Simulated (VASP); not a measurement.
# A VASP study of Ba2TeSe (RPBE): structure first, properties next, part 4 of 5

What structure does Ba2TeSe take at this level, and what are its properties? The cell is invented: it takes the structure of a Materials Project entry for TePb2Se (space group 166 there), with some of its atoms replaced by other elements, volume scaled by an estimate. It may not be a known or stable phase.

VASP 6.6.1, plane waves and PAW; the level of theory is named at each step.

So far, gap on the k-mesh (eV): step 2 (rough relaxation of the start cell) 1.86; step 3 (full relaxation (RPBE)) 1.95; step 6 (density of states (RPBE)) 1.91. The relaxed cell has a = 4.932, c = 24.229 Å (conventional setting).

The structure was built from a prototype and need not be the compound's stable phase.

## 7. Band structure (RPBE + SOC)

This step: RPBE, spin-orbit coupling; plane waves and PAW (Ba_sv, Te, Se); invented cell (VASP 6.6.1).

Levels along the symmetry lines show where the bands peak and cross; KPOINTS_OPT computes them in the converged potential. Spin-orbit coupling needs spinors and the noncollinear program, where each band holds one electron.

Contents of INCAR:

```
SYSTEM = Ba2TeSe
PREC = Accurate
ENCUT = 400
EDIFF = 1E-06
NELM = 100
ISMEAR = 0
SIGMA = 0.05
LREAL = .FALSE.
ALGO = Normal
GGA = RP
LNONCOLLINEAR = .TRUE.
MAGMOM = 0 0 0 0 0 0 0 0 0 0 0 0
NBANDS = 44
GGA_COMPAT = .FALSE.
LASPH = .TRUE.
LSORBIT = .TRUE.
LORBIT = 11
LWAVE = .FALSE.
LCHARG = .FALSE.
KPAR = 2
```

Contents of POSCAR:

```
Ba2TeSe
1.0
    2.4661263638      1.4238183138      8.0763280829
   -2.4661263638      1.4238183138      8.0763280829
    0.0000000000     -2.8476366275      8.0763280829
Ba Te Se
2 1 1
Direct
    0.7453535018      0.7453535018      0.7453535018
    0.2546464982      0.2546464982      0.2546464982
    0.5000000000      0.5000000000      0.5000000000
    0.0000000000      0.0000000000      0.0000000000
```

Contents of KPOINTS:

```
Automatic mesh
0
Gamma
4 4 4
0 0 0
```

Contents of KPOINTS_OPT:

```
Line mode
16
Line-mode
Reciprocal
  0.00000000   0.00000000   0.00000000 GAMMA
  0.50000000   0.00000000   0.00000000 L

  0.50000000   0.00000000   0.00000000 L
  0.50000000   0.18738668  -0.18738668 B1

  0.81261332   0.50000000   0.18738668 B
  0.50000000   0.50000000   0.50000000 Z

  0.50000000   0.50000000   0.50000000 Z
  0.00000000   0.00000000   0.00000000 GAMMA

  0.00000000   0.00000000   0.00000000 GAMMA
  0.34369334   0.00000000  -0.34369334 X

  0.65630666   0.34369334   0.00000000 Q
  0.50000000   0.50000000   0.00000000 F

  0.50000000   0.50000000   0.00000000 F
  0.65630666   0.65630666   0.18738668 P1

  0.65630666   0.65630666   0.18738668 P1
  0.50000000   0.50000000   0.50000000 Z

  0.50000000   0.00000000   0.00000000 L
  0.81261332   0.34369334   0.34369334 P
```

The projector-augmented-wave data sets are Ba_sv, Te and Se (PBE family, release 64).

Run with:

```bash
$ mpirun -np 2 vasp_ncl
```

The program printed:

```text
[... set-up lines as in an earlier step ...]
 entering main loop
       N       E                     dE             d eps       ncg     rms          rms(c)
DAV:   1     0.203373626264E+03    0.20337E+03   -0.11069E+04  1144   0.985E+02
DAV:   2    -0.190817653505E+01   -0.20528E+03   -0.19690E+03  1616   0.212E+02
DAV:   3    -0.173387154499E+02   -0.15431E+02   -0.15347E+02  1400   0.643E+01
DAV:   4    -0.178364365108E+02   -0.49772E+00   -0.49669E+00  1824   0.997E+00
DAV:   5    -0.178445467042E+02   -0.81102E-02   -0.81069E-02  1464   0.128E+00    0.577E+00
DAV:   6    -0.174097688140E+02    0.43478E+00   -0.94137E-01  1384   0.406E+00    0.382E+00
DAV:   7    -0.174402887022E+02   -0.30520E-01   -0.53823E-01  1564   0.294E+00    0.220E+00
DAV:   8    -0.174721966443E+02   -0.31908E-01   -0.34622E-02  1440   0.104E+00    0.906E-01
DAV:   9    -0.174871387428E+02   -0.14942E-01   -0.20219E-02  1468   0.779E-01    0.217E-01
DAV:  10    -0.174923411154E+02   -0.52024E-02   -0.45474E-03  1408   0.403E-01    0.111E-01
DAV:  11    -0.174941524123E+02   -0.18113E-02   -0.16135E-03  1508   0.196E-01    0.698E-02
DAV:  12    -0.174949803834E+02   -0.82797E-03   -0.12329E-03  1352   0.177E-01    0.278E-02
DAV:  13    -0.174950216982E+02   -0.41315E-04   -0.71501E-05  1676   0.350E-02    0.205E-02
DAV:  14    -0.174950454553E+02   -0.23757E-04   -0.73902E-05  1380   0.380E-02    0.819E-03
DAV:  15    -0.174950462395E+02   -0.78414E-06   -0.70722E-06  1252   0.109E-02
   1 F= -.17495046E+02 E0= -.17495046E+02  d E =-.572350E-19  mag=    -0.0000    -0.0000     0.0000
 Start KPOINTS_OPT (optional k-point list driver)
k-point batch [1-13\144]
       N       E                     dE             ncg
DAV:   1    -0.422434315390E+03   -0.32038E+04     1144
DAV:   2    -0.310823560459E+04   -0.26858E+04     1608
DAV:   3    -0.331812870994E+04   -0.20989E+03     1392
DAV:   4    -0.332551974898E+04   -0.73910E+01     1784
DAV:   5    -0.332565208416E+04   -0.13234E+00     1448
DAV:   6    -0.332565608828E+04   -0.40041E-02     1800
DAV:   7    -0.332565613834E+04   -0.50062E-04     1456
DAV:   8    -0.332565613987E+04   -0.15278E-05     1312
DAV:   9    -0.332565613993E+04   -0.61495E-07     1000
[...]
k-point batch [144-144\144]
       N       E                     dE             ncg
DAV:   1     0.810086243494E+04   -0.73916E+03       88
DAV:   2     0.790375276879E+04   -0.19711E+03      140
DAV:   3     0.789062706943E+04   -0.13126E+02      104
DAV:   4     0.789025278348E+04   -0.37429E+00      144
DAV:   5     0.789024958631E+04   -0.31972E-02      104
DAV:   6     0.789024943410E+04   -0.15220E-03      144
DAV:   7     0.789024943244E+04   -0.16681E-05      104
DAV:   8     0.789024943236E+04   -0.74423E-07       88
```

It took 16 min on 2 MPI ranks of Intel Xeon 6975P-C (Granite Rapids), shared host; peak memory 2.1 GiB.

OUTCAR, selected parts (step 7):

```text
   k-points           NKPTS =     13   k-points in BZ     NKDIM =     13   number of bands    NBANDS=     44

   NELECT =      32.0000    total number of electrons

 E-fermi :   2.1237

 k-point     1 :       0.0000    0.0000    0.0000
  band No.  band energies     occupation
    ...
     28       1.1178      1.00000
     29       1.7271      1.00000
     30       1.7271      1.00000
     31       1.8213      1.00000
     32       1.8213      1.00000
     33       4.3085      0.00000
     34       4.3085      0.00000
     35       4.7812      0.00000
     36       4.7812      0.00000
     37       4.7814      0.00000
    ...

  Total        0.0094312      0.0094311      0.0142756      0.0000000      0.0000000      0.0000000
  in kB        0.0888056      0.0888055      0.1344223      0.0000000      0.0000000      0.0000000
  external PRESSURE =       0.1040111 kB  Pullay stress =       0.0000000 kB

 POSITION                                       TOTAL-FORCE (eV/Angst)
 -----------------------------------------------------------------------------------
      0.00000      0.00000     18.05916         0.000000      0.000000      0.008295
      0.00000      0.00000      6.16983         0.000000     -0.000000     -0.008295
      0.00000      0.00000     12.11449         0.000000     -0.000000     -0.000000
      0.00000      0.00000      0.00000        -0.000000     -0.000000      0.000000
 -----------------------------------------------------------------------------------
    total drift:                                0.000000      0.000000     -0.000000

  FREE ENERGIE OF THE ION-ELECTRON SYSTEM (eV)
  ---------------------------------------------------
  free  energy   TOTEN  =       -17.4950462395 eV

  energy  without entropy=      -17.4950462395  energy(sigma->0) =      -17.49504624

 Spin-Orbit-Coupling matrix elements
 Ion:    1  E_soc:     -0.3891148
 Ion:    2  E_soc:     -0.3891148
 Ion:    3  E_soc:     -0.1857892
 Ion:    4  E_soc:     -0.0386564

 magnetization (x)
# of ion       s       p       d       tot
------------------------------------------
    1        0.000   0.000  -0.000  -0.000
    2        0.000   0.000  -0.000  -0.000
    3        0.000   0.000  -0.000   0.000
    4        0.000  -0.000  -0.000  -0.000
--------------------------------------------------
tot          0.000  -0.000  -0.000  -0.000

 magnetization (y)
# of ion       s       p       d       tot
------------------------------------------
    1       -0.000   0.000   0.000  -0.000
    2        0.000  -0.000   0.000   0.000
    3        0.000   0.000   0.000   0.000
    4        0.000   0.000  -0.000   0.000
--------------------------------------------------
tot          0.000   0.000  -0.000   0.000

 magnetization (z)
# of ion       s       p       d       tot
------------------------------------------
    1        0.000   0.000   0.000   0.000
    2        0.000   0.000   0.000   0.000
    3        0.000   0.000   0.000   0.000
    4        0.000   0.000   0.000   0.000
--------------------------------------------------
tot          0.000   0.000   0.000   0.000

[... 6 parts as in an earlier step ...]

[... 10 further parts left out ...]
```

LASPH is on here and off in scalar runs of this session, so a comparison with those holds both changes.

This step gave:

* SCF cycles: 15
* bands: 44
* irreducible k-points: 13
* free energy (TOTEN): -17.50 eV
* Fermi energy: 2.124 eV
* pressure: 0.01040 GPa
* least gap on mesh and path: 1.630 eV
* least direct gap on mesh and path: 2.006 eV
* conduction bottom at k: 0.5, 0.5, 0
* least direct gap at k: 0.5, 0.5, 0

On-site spin-orbit energy by atom:

| atom | on-site spin-orbit energy (eV) |
| --- | --- |
| Ba1 | -0.389 |
| Ba2 | -0.389 |
| Te3 | -0.186 |
| Se4 | -0.039 |

The electronic bands at the labelled points (eV, zero at the valence-band top; v1 is the highest filled band, c1 the lowest empty one):

| point | v4 | v3 | v2 | v1 | c1 | c2 | c3 | c4 |
| --- | --- | --- | --- | --- | --- | --- | --- | --- |
| Γ | -0.09 | -0.09 | 0.00 | 0.00 | 2.49 | 2.49 | 2.96 | 2.96 |
| 0.47 of the way | -0.71 | -0.71 | -0.38 | -0.38 | 2.67 | 2.67 | 3.29 | 3.29 |
| L | -1.12 | -1.12 | -0.66 | -0.66 | 2.61 | 2.61 | 2.80 | 2.80 |
| 0.53 of the way | -1.03 | -1.03 | -0.82 | -0.82 | 3.14 | 3.14 | 3.42 | 3.42 |
| B1 | -1.00 | -1.00 | -0.93 | -0.93 | 3.02 | 3.02 | 3.24 | 3.24 |
| jump to B | -1.00 | -1.00 | -0.93 | -0.93 | 3.02 | 3.02 | 3.24 | 3.24 |
| 0.47 of the way | -0.70 | -0.70 | -0.59 | -0.59 | 2.49 | 2.49 | 2.66 | 2.66 |
| Z | -0.71 | -0.71 | -0.37 | -0.37 | 3.06 | 3.06 | 3.17 | 3.17 |
| 0.47 of the way | -0.45 | -0.45 | -0.19 | -0.19 | 2.93 | 2.93 | 3.13 | 3.13 |
| Γ | -0.09 | -0.09 | 0.00 | 0.00 | 2.49 | 2.49 | 2.96 | 2.96 |
| 0.47 of the way | -0.88 | -0.88 | -0.51 | -0.51 | 3.13 | 3.13 | 3.33 | 3.33 |
| X | -1.00 | -1.00 | -0.93 | -0.93 | 3.03 | 3.03 | 3.57 | 3.57 |
| jump to Q | -1.00 | -1.00 | -0.93 | -0.93 | 3.03 | 3.03 | 3.57 | 3.57 |
| 0.47 of the way | -0.96 | -0.96 | -0.68 | -0.68 | 2.11 | 2.11 | 3.85 | 3.85 |
| F | -0.78 | -0.78 | -0.38 | -0.38 | 1.63 | 1.63 | 4.22 | 4.22 |
| 0.47 of the way | -0.79 | -0.79 | -0.39 | -0.39 | 1.65 | 1.65 | 4.16 | 4.16 |
| P1 | -0.82 | -0.82 | -0.42 | -0.42 | 1.74 | 1.74 | 4.00 | 4.00 |
| 0.47 of the way | -0.70 | -0.70 | -0.40 | -0.40 | 2.13 | 2.13 | 3.38 | 3.38 |
| Z | -0.71 | -0.71 | -0.37 | -0.37 | 3.06 | 3.06 | 3.17 | 3.17 |
| jump to L | -1.12 | -1.12 | -0.66 | -0.66 | 2.61 | 2.61 | 2.80 | 2.80 |
| 0.47 of the way | -1.01 | -1.01 | -0.58 | -0.58 | 2.16 | 2.16 | 3.35 | 3.35 |
| P | -0.82 | -0.82 | -0.42 | -0.42 | 1.74 | 1.74 | 4.00 | 4.00 |

Of the projections kept (Ba, Te, Se), the largest for each band there, as a share of the weight inside these atoms' spheres; weight between the spheres isn't counted:

| point | v4 | v3 | v2 | v1 | c1 | c2 | c3 | c4 |
| --- | --- | --- | --- | --- | --- | --- | --- | --- |
| Γ | Te 0.57 | Te 0.57 | Te 0.70 | Te 0.70 | Ba 0.47 | Ba 0.47 | Ba 0.95 | Ba 0.95 |
| L | Se 0.85 | Se 0.85 | Te 0.83 | Te 0.83 | Ba 0.88 | Ba 0.88 | Ba 0.79 | Ba 0.79 |
| B1 | Te 0.53 | Te 0.53 | Te 0.75 | Te 0.75 | Ba 0.82 | Ba 0.82 | Ba 0.82 | Ba 0.82 |
| B | Te 0.53 | Te 0.53 | Te 0.75 | Te 0.75 | Ba 0.82 | Ba 0.82 | Ba 0.82 | Ba 0.82 |
| Z | Te 0.85 | Te 0.85 | Te 0.83 | Te 0.83 | Ba 0.81 | Ba 0.81 | Ba 0.87 | Ba 0.87 |
| Γ | Te 0.57 | Te 0.57 | Te 0.70 | Te 0.70 | Ba 0.47 | Ba 0.47 | Ba 0.95 | Ba 0.95 |

The gap moves by -0.23 eV against RPBE, which ran on another mesh.

## 8. Field gradients at the nuclei (RPBE)

This step: RPBE; plane waves and PAW (Ba_sv, Te, Se); invented cell (VASP 6.6.1).

Field gradients probe how far the charge around each nucleus departs from cubic symmetry; LASPH keeps the non-spherical terms inside the spheres.

Contents of INCAR:

```
SYSTEM = Ba2TeSe
PREC = Accurate
ENCUT = 400
EDIFF = 1E-07
NELM = 100
ISMEAR = 0
SIGMA = 0.05
LREAL = .FALSE.
ALGO = Normal
GGA = RP
NBANDS = 22
LORBIT = 11
LWAVE = .FALSE.
LCHARG = .FALSE.
KPAR = 2
LEFG = .TRUE.
LASPH = .TRUE.
```

POSCAR is that of step 7.

Contents of KPOINTS:

```
Automatic mesh
0
Gamma
5 5 5
0 0 0
```

Run with:

```bash
$ mpirun -np 2 vasp_std
```

The program printed:

```text
[... set-up lines as in an earlier step ...]
 entering main loop
       N       E                     dE             d eps       ncg     rms          rms(c)
[... 1 cycle as in an earlier step ...]
DAV:   2    -0.288164793124E+01   -0.19424E+03   -0.18543E+03  1094   0.209E+02
[... 3 cycles as in an earlier step ...]
DAV:   6    -0.169157673006E+02    0.42503E+00   -0.96708E-01  1034   0.391E+00    0.345E+00
DAV:   7    -0.169601120107E+02   -0.44345E-01   -0.61664E-01  1216   0.319E+00    0.149E+00
DAV:   8    -0.169883405802E+02   -0.28229E-01   -0.77662E-02  1030   0.139E+00    0.327E-01
DAV:   9    -0.169955562753E+02   -0.72157E-02   -0.10729E-02  1040   0.612E-01    0.146E-01
DAV:  10    -0.169990520469E+02   -0.34958E-02   -0.40652E-03  1028   0.324E-01    0.738E-02
DAV:  11    -0.170001103446E+02   -0.10583E-02   -0.20654E-03  1028   0.222E-01    0.283E-02
DAV:  12    -0.170001510006E+02   -0.40656E-04   -0.14555E-04  1240   0.525E-02    0.123E-02
DAV:  13    -0.170001657153E+02   -0.14715E-04   -0.40669E-05  1034   0.305E-02    0.605E-03
DAV:  14    -0.170001669640E+02   -0.12487E-05   -0.33368E-06  1136   0.805E-03    0.379E-03
DAV:  15    -0.170001674238E+02   -0.45988E-06   -0.35061E-07   870   0.380E-03    0.230E-03
DAV:  16    -0.170001677451E+02   -0.32130E-06   -0.55765E-07   926   0.340E-03    0.114E-03
DAV:  17    -0.170001677149E+02    0.30210E-07   -0.79899E-08   748   0.150E-03
ion   1
     0.0000000     0.0000000     0.0000001    -0.0150766     0.0000000     0.0000246
     0.0000600     0.0000000     0.0000001    -0.0150766     0.0000000     0.0000246
     0.0000826     0.0000000     0.0000001    -0.0150766     0.0000000     0.0000246
     0.0001137     0.0000000     0.0000001    -0.0150766     0.0000000     0.0000246
     0.0001566     0.0000000     0.0000001    -0.0150766     0.0000000     0.0000246

     0.0000000     0.0000000     0.0000013    -1.6981930     0.0000000     0.0024095
     0.0000600     0.0000000     0.0000013    -1.6976491     0.0000000     0.0024088
     0.0000826     0.0000000     0.0000013    -1.6973665     0.0000000     0.0024084
     0.0001137     0.0000000     0.0000013    -1.6969209     0.0000000     0.0024078
     0.0001566     0.0000000     0.0000013    -1.6962212     0.0000000     0.0024069

ion   2
     0.0000000     0.0000000     0.0000001    -0.0150766     0.0000000     0.0000246
     0.0000600     0.0000000     0.0000001    -0.0150766     0.0000000     0.0000246
     0.0000826     0.0000000     0.0000001    -0.0150766     0.0000000     0.0000246
     0.0001137     0.0000000     0.0000001    -0.0150766     0.0000000     0.0000246
     0.0001566     0.0000000     0.0000001    -0.0150766     0.0000000     0.0000246

     0.0000000     0.0000000     0.0000013    -1.6981930    -0.0000000     0.0024095
     0.0000600     0.0000000     0.0000013    -1.6976491    -0.0000000     0.0024088
     0.0000826     0.0000000     0.0000013    -1.6973665    -0.0000000     0.0024084
     0.0001137     0.0000000     0.0000013    -1.6969209    -0.0000000     0.0024078
     0.0001566     0.0000000     0.0000013    -1.6962212    -0.0000000     0.0024069

ion   3
     0.0000000    -0.0000000     0.0000000    -0.0336093     0.0000000     0.0000058
     0.0000585    -0.0000000     0.0000000    -0.0336093     0.0000000     0.0000058
     0.0000806    -0.0000000     0.0000000    -0.0336093     0.0000000     0.0000058
     0.0001110    -0.0000000     0.0000000    -0.0336093     0.0000000     0.0000058
     0.0001528    -0.0000000     0.0000000    -0.0336093     0.0000000     0.0000058

     0.0000000    -0.0000000     0.0000000   -19.1826352     0.0000000     0.0007197
     0.0000585    -0.0000000     0.0000000   -19.1785710     0.0000000     0.0007195
     0.0000806    -0.0000000     0.0000000   -19.1764515     0.0000000     0.0007194
     0.0001110    -0.0000000     0.0000000   -19.1731053     0.0000000     0.0007193
     0.0001528    -0.0000000     0.0000000   -19.1678458     0.0000000     0.0007191

ion   4
     0.0000000    -0.0000000     0.0000000     0.1498953     0.0000000     0.0000120
     0.0000499    -0.0000000     0.0000000     0.1498953     0.0000000     0.0000120
     0.0000687    -0.0000000     0.0000000     0.1498953     0.0000000     0.0000120
     0.0000946    -0.0000000     0.0000000     0.1498953     0.0000000     0.0000120
     0.0001302    -0.0000000     0.0000000     0.1498953     0.0000000     0.0000120

     0.0000000    -0.0000000     0.0000000    10.5001229     0.0000000     0.0004941
     0.0000499    -0.0000000     0.0000000    10.4996865     0.0000000     0.0004940
     0.0000687    -0.0000000     0.0000000    10.4994433     0.0000000     0.0004940
     0.0000946    -0.0000000     0.0000000    10.4990499     0.0000000     0.0004940
     0.0001302    -0.0000000     0.0000000    10.4984171     0.0000000     0.0004940

   1 F= -.17000168E+02 E0= -.17000168E+02  d E =-.200390E-16
```

Wall time 45 s (2 MPI ranks); peak memory 0.88 GiB.

From OUTCAR (step 8):

```text
   NELECT =      32.0000    total number of electrons

 E-fermi :   1.8731

 k-point     1 :       0.0000    0.0000    0.0000
  band No.  band energies     occupation
    ...
     12       0.4628      2.00000
     13       0.4628      2.00000
     14       1.4835      2.00000
     15       1.5959      2.00000
     16       1.5959      2.00000
     17       4.3111      0.00000
     18       4.8103      0.00000
     19       4.8103      0.00000
     20       4.8117      0.00000
     21       5.4031      0.00000
    ...

  Total       -0.0072193     -0.0072193      0.0219596      0.0000000      0.0000000      0.0000000
  in kB       -0.0679781     -0.0679780      0.2067762      0.0000000      0.0000000      0.0000000
  external PRESSURE =       0.0236067 kB  Pullay stress =       0.0000000 kB

 POSITION                                       TOTAL-FORCE (eV/Angst)
 -----------------------------------------------------------------------------------
      0.00000      0.00000     18.05916         0.000000      0.000000      0.008287
      0.00000      0.00000      6.16983         0.000000     -0.000000     -0.008287
      0.00000      0.00000     12.11449        -0.000000      0.000000      0.000000
      0.00000      0.00000      0.00000         0.000000      0.000000      0.000000
 -----------------------------------------------------------------------------------
    total drift:                               -0.000000     -0.000000      0.000000

  FREE ENERGIE OF THE ION-ELECTRON SYSTEM (eV)
  ---------------------------------------------------
  free  energy   TOTEN  =       -17.0001677149 eV

  energy  without entropy=      -17.0001677149  energy(sigma->0) =      -17.00016771

 Electric field gradients after diagonalization (V/A^2)
 (convention: |V_zz| > |V_xx| > |V_yy|)
----------------------------------------------------------------------
 ion       V_xx      V_yy      V_zz     asymmetry (V_yy - V_xx)/ V_zz
----------------------------------------------------------------------
   1      -1.079    -1.073     2.152       0.002
   2      -1.079    -1.073     2.152       0.002
   3     -12.145   -12.144    24.289       0.000
   4       6.654     6.652   -13.306       0.000
----------------------------------------------------------------------

[... 9 parts as in an earlier step ...]

[... 8 further parts left out ...]
```

Numbers from this step:

* SCF cycles: 17
* bands: 22
* irreducible k-points: 19
* free energy (TOTEN): -17.00 eV
* Fermi energy: 1.873 eV
* pressure: 0.002361 GPa
* conduction bottom at k: -0.4, -0.4, 0.2
* least direct gap at k: -0.4, -0.4, 0.2
* gap on the k-mesh: 1.951 eV
* least direct gap on the k-mesh: 2.276 eV

Electric field gradients, by row:

| atom | Vxx (V/Å²) | Vyy (V/Å²) | Vzz (V/Å²) | asymmetry |
| --- | --- | --- | --- | --- |
| Ba1 | -1.079 | -1.073 | 2.152 | 0.002 |
| Ba2 | -1.079 | -1.073 | 2.152 | 0.002 |
| Te3 | -12.14 | -12.14 | 24.29 | 0 |
| Se4 | 6.654 | 6.652 | -13.31 | 0 |

The largest gradient, 24.29 V/Å², sits on Te3; the stable nuclei of Te have no quadrupole moment in their ground state, so NMR and NQR don't see it.

(Continued in part 5 of 5.)

[Lines on the potential files, build, host, timing and source positions are cut from VASP's logs without a mark.]

[Logs are printed without paths, hosts, clocks, repeated set-up lines and the standing remarks that a program may print on its own settings, such as how far it seeks lower states.]

[Hosts, paths, dates, database ids (printed as entryN), source tags and the programs' standing remarks are cut or masked in the printed files.]

[A measured line is paired with the nearest computed mode of its activity, which favours agreement.]

[In band tables of VASP the shares of atoms and orbitals are scaled to a sum of 1 inside the atoms' spheres.]
